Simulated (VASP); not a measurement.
# Which native defect does NbSi2 form most easily?, part 3 of 3

Which native defect is cheapest in NbSi2, and how does that change with the growth condition? The start is a cell from a database of measured crystal structures.

VASP 6.6.1, plane waves and PAW; the level of theory is named at each step.

So far, formation energy of the neutral defect (eV): step 7 (this defect's formation energies, 35 atoms, defect vacancy, element Nb) 4.00; step 9 (energies of this defect, 35 atoms, defect vacancy, element Si) 2.85; step 11 (energies of this defect, 36 atoms, defect substitution, element Si) 2.31.

## 12. Relaxing the defect, 36 atoms, defect Si on the Nb site (continued)

Relaxation path:

| step | energy less that of the first step (eV) | largest force (eV/Å) |
| --- | --- | --- |
| 1 | 0.0000 | 0.5107 |
| 2 | -0.0832 | 0.3550 |
| 3 | -0.1410 | 0.2816 |
| 4 | -0.1412 | 0.3095 |
| 5 | -0.1588 | 0.0977 |
| 6 | -0.1593 | 0.0902 |
| 7 | -0.1632 | 0.0503 |
| 8 | -0.1642 | 0.0625 |
| 9 | -0.1654 | 0.0226 |

The atoms that moved most (Å):

```csv
atom,dx,dy,dz,length
Si14,0.065,0.036,-0.001,0.075
Si5,-0.065,-0.036,-0.001,0.075
Si22,-0.018,0.061,0.021,0.067
Si13,0.018,-0.061,0.021,0.067
Si7,0.039,-0.050,-0.018,0.066
Si20,-0.039,0.050,-0.018,0.066
Si17,-0.036,-0.002,-0.027,0.045
Si2,0.036,0.002,-0.027,0.045
```

Final coordinates:

```cif
data_structure
_symmetry_space_group_name_H-M 'P 1'
_symmetry_Int_Tables_number 1
_cell_length_a 10.5212
_cell_length_b 10.5212
_cell_length_c 8.0986
_cell_angle_alpha 120.333
_cell_angle_beta 120.333
_cell_angle_gamma 102.857
_cell_volume 512.54
loop_
_atom_site_label
_atom_site_type_symbol
_atom_site_fract_x
_atom_site_fract_y
_atom_site_fract_z
_atom_site_occupancy
Si1 Si 0.33348 0.08348 0.25000 1
Si2 Si 0.16113 0.24451 0.24313 1
Si3 Si 0.66385 0.74415 0.24090 1
Si4 Si 0.66877 0.24859 0.74664 1
Si5 Si 0.15859 0.73354 0.72565 1
Si6 Si 0.83635 0.49601 0.49958 1
Si7 Si 0.32949 0.99600 0.49497 1
Si8 Si 0.33913 0.49800 0.00371 1
Si9 Si 0.83638 0.99802 0.00297 1
Si10 Si 0.59185 0.67193 0.76209 1
Si11 Si 0.08986 0.16940 0.75761 1
Si12 Si 0.08985 0.66810 0.25914 1
Si13 Si 0.58483 0.17008 0.25171 1
Si14 Si 0.50789 0.43294 0.77435 1
Si15 Si 0.00195 0.92213 0.75336 1
Si16 Si 0.00324 0.42295 0.25910 1
Si17 Si 0.50138 0.91800 0.25687 1
Si18 Si 0.49505 0.83341 0.49703 1
Si19 Si 0.99429 0.33542 0.49629 1
Si20 Si 0.00103 0.83452 0.00503 1
Si21 Si 0.49643 0.33677 0.00042 1
Si22 Si 0.41837 0.33312 0.24829 1
Si23 Si 0.90896 0.83071 0.24086 1
Si24 Si 0.91178 0.33224 0.74239 1
Si25 Si 0.40984 0.82976 0.73791 1
Nb26 Nb 0.83303 0.58303 0.25000 1
Nb27 Nb 0.83348 0.08348 0.75000 1
Nb28 Nb 0.33329 0.58329 0.75000 1
Nb29 Nb 0.67186 0.67018 0.50629 1
Nb30 Nb 0.16792 0.16688 0.50212 1
Nb31 Nb 0.16476 0.66580 0.99788 1
Nb32 Nb 0.66389 0.16557 0.99371 1
Nb33 Nb 0.25132 0.49779 0.25059 1
Nb34 Nb 0.74720 0.00073 0.24941 1
Nb35 Nb 0.74764 0.49947 0.74762 1
Nb36 Nb 0.25185 0.00002 0.75238 1
```

The run ended after 9 ionic steps, 0.165 eV below its first step, once the forces on the free atoms met EDIFFG = -0.03.

The 10 first neighbours (Si) lie 2.68 Å from the site on average (2.60 to 2.80) in the perfect crystal and 2.71 Å on average from the atom on it after the relaxation (+0.9 %, spread from 2.59 to 2.88 Å).

## 13. This defect's formation energies, 36 atoms, defect substitution, element Nb

This step: point defect, LDA; plane waves and PAW (VASP 6.6.1).

No new run; the numbers come from the runs before.

The formation energy is the energy of the relaxed defect cell less that of the perfect cell, with each removed atom booked to its reference and each added atom taken from it.

References, in eV an atom: Nb -11.136 (crystal Im-3m) and Si -5.958 (crystal Fd-3m). They were run at the supercell's cutoff and functional, without U, and count both elements from their own phases.

The formation energy is 4.660 eV, and the largest move of an atom 0.07 Å.

## 14. The defect cell, 37 atoms, defect interstitial Nb

This step: LDA; plane waves and PAW (Nb_pv, Si) (VASP 6.6.1).

System of this step: Nb13Si24. The cell holds 37 atoms: 13 Nb and 24 Si. Cell: a = 10.521 Å, b = 10.521 Å, c = 8.099 Å, α = 120.3°, β = 120.3°, γ = 102.9°. It derives from NbSi2. Nearest the centre at fractional (0.583, 0.333, 0.250): Nb13 at 0.00 Å, Si25 at 1.78 Å, Si34 at 1.78 Å, Si18 at 1.78 Å, Si33 at 1.78 Å, Nb11 at 2.61 Å, Nb12 at 2.61 Å, Nb8 at 2.61 Å.

Contents of INCAR:

```
SYSTEM = Nb13Si24
PREC = Normal
ENCUT = 300
EDIFF = 1E-05
NELM = 120
ISMEAR = 1
SIGMA = 0.2
LREAL = Auto
ALGO = Fast
GGA = CA
NBANDS = 152
LASPH = .TRUE.
LORBIT = 11
LWAVE = .FALSE.
LCHARG = .TRUE.
KPAR = 4
NCORE = 2
IBRION = 2
NSW = 50
ISIF = 2
EDIFFG = -0.03
POTIM = 0.4
MAXMIX = 40
ISYM = 2
```

Contents of POSCAR:

```
Nb13Si24
1.0
   -7.1237943943      4.1129246112      6.5598623299
    7.1237943943     -4.1129246112      6.5598623299
    2.3745981315      4.1129246112     -6.5598623299
Nb Si
13 24
Direct
    0.3333333300      0.0833333300      0.2500000000
    0.8333333300      0.5833333300      0.2500000000
    0.8333333300      0.0833333300      0.7500000000
    0.3333333300      0.5833333300      0.7500000000
    0.6666666700      0.6666666700      0.5000000000
    0.1666666700      0.1666666700      0.5000000000
    0.1666666700      0.6666666700      0.0000000000
    0.6666666700      0.1666666700      0.0000000000
    0.2500000000      0.5000000000      0.2500000000
    0.7500000000      0.0000000000      0.2500000000
    0.7500000000      0.5000000000      0.7500000000
    0.2500000000      0.0000000000      0.7500000000
    0.5833333300      0.3333333300      0.2500000000
    0.1630141400      0.2426949500      0.2390424200
    0.6630141400      0.7426949500      0.2390424200
    0.6630141400      0.2426949500      0.7390424200
    0.1630141400      0.7426949500      0.7390424200
    0.8369858600      0.4963474700      0.5000000000
    0.3369858600      0.9963474700      0.5000000000
    0.3369858600      0.4963474700      0.0000000000
    0.8369858600      0.9963474700      0.0000000000
    0.5906383900      0.6703191900      0.7609575800
    0.0906383900      0.1703191900      0.7609575800
    0.0906383900      0.6703191900      0.2609575800
    0.5906383900      0.1703191900      0.2609575800
    0.5036525300      0.4239717200      0.7609575800
    0.0036525300      0.9239717200      0.7609575800
    0.0036525300      0.4239717200      0.2609575800
    0.5036525300      0.9239717200      0.2609575800
    0.4963474700      0.8369858600      0.5000000000
    0.9963474700      0.3369858600      0.5000000000
    0.9963474700      0.8369858600      0.0000000000
    0.4963474700      0.3369858600      0.0000000000
    0.4093616100      0.3296808100      0.2390424200
    0.9093616100      0.8296808100      0.2390424200
    0.9093616100      0.3296808100      0.7390424200
    0.4093616100      0.8296808100      0.7390424200
```

Contents of KPOINTS:

```
Automatic mesh
0
Gamma
5 5 5
0 0 0
```

Potentials, in the order of the species: Nb_pv and Si (LDA family, release 64).

The run is started by

```console
$ mpirun -np 8 vasp_std
```

Run time: 34 min. Hardware: 8 MPI ranks of Intel Xeon 6975P-C (Granite Rapids), shared host; peak memory 4 GiB; 3.9 h of CPU time.

The run ended after 28 ionic steps, 18.933 eV below its first step, once the forces on the free atoms met EDIFFG = -0.03.

After the relaxation Nb lies 0.01 Å from the centre of its site, and its nearest atoms are 4 Si at 2.29 Å.

## 15. Energies of this defect, 37 atoms, defect interstitial

This step: point defect, LDA; plane waves and PAW (VASP 6.6.1).

No new run; the numbers come from the runs before.

E_f is E(defect cell) less E(perfect cell), corrected for the atoms exchanged with their references.

References, in eV an atom: Nb -11.136 (crystal Im-3m) and Si -5.958 (crystal Fd-3m). They were run at the supercell's cutoff and functional, without U, and count both elements from their own phases.

The formation energy is 6.408 eV, and the largest move of an atom 0.52 Å.

## 16. All defects in both limits

This step: native point defects, LDA; plane waves and PAW (VASP 6.6.1).

Derived from the runs above.

Neutral cells; the limits come from the host's formation enthalpy alone. Formation energies:

```
           defect  charge  formation energy, Nb-rich (eV)  formation energy, Si-rich (eV)
       Nb vacancy       0                           3.997                           2.077
       Si vacancy       0                           1.889                           2.849
Nb on the Si site       0                           1.347                           4.227
Si on the Nb site       0                           5.619                            2.74
  interstitial Nb       0                           6.408                           8.328
```

## 17. Results

```
host formation enthalpy : -0.640 eV/atom
```

In the Nb-rich limit the cheapest defect is the Nb on the Si site, at 1.35 eV. In the Si-rich limit the cheapest defect is the Nb vacancy, at 2.08 eV. The supercell of 36 atoms is small. Potential shifts are not applied, only the charges listed were run, and a negative energy means that the Fermi level can't reach that place or the limit lies outside the host's range, or that the host's structure gives way. Each defect was run on one site, no other kinds were tried, and all belong to one structure, the phase of space group P6_222. The limits are set by the pure elements; where other compounds of the two lie between, the true range is narrower and the order of defects can differ.

[Lines on the potential files, build, host, timing and source positions are cut from VASP's logs without a mark.]

[Logs are printed without paths, hosts, clocks, repeated set-up lines and the standing remarks that a program may print on its own settings, such as how far it seeks lower states.]

[Hosts, paths, dates, database ids (printed as entryN), source tags and the programs' standing remarks are cut or masked in the printed files.]

[In band tables of VASP the shares of atoms and orbitals are scaled to a sum of 1 inside the atoms' spheres.]

[Runs that stopped without an error message from VASP are left out.]
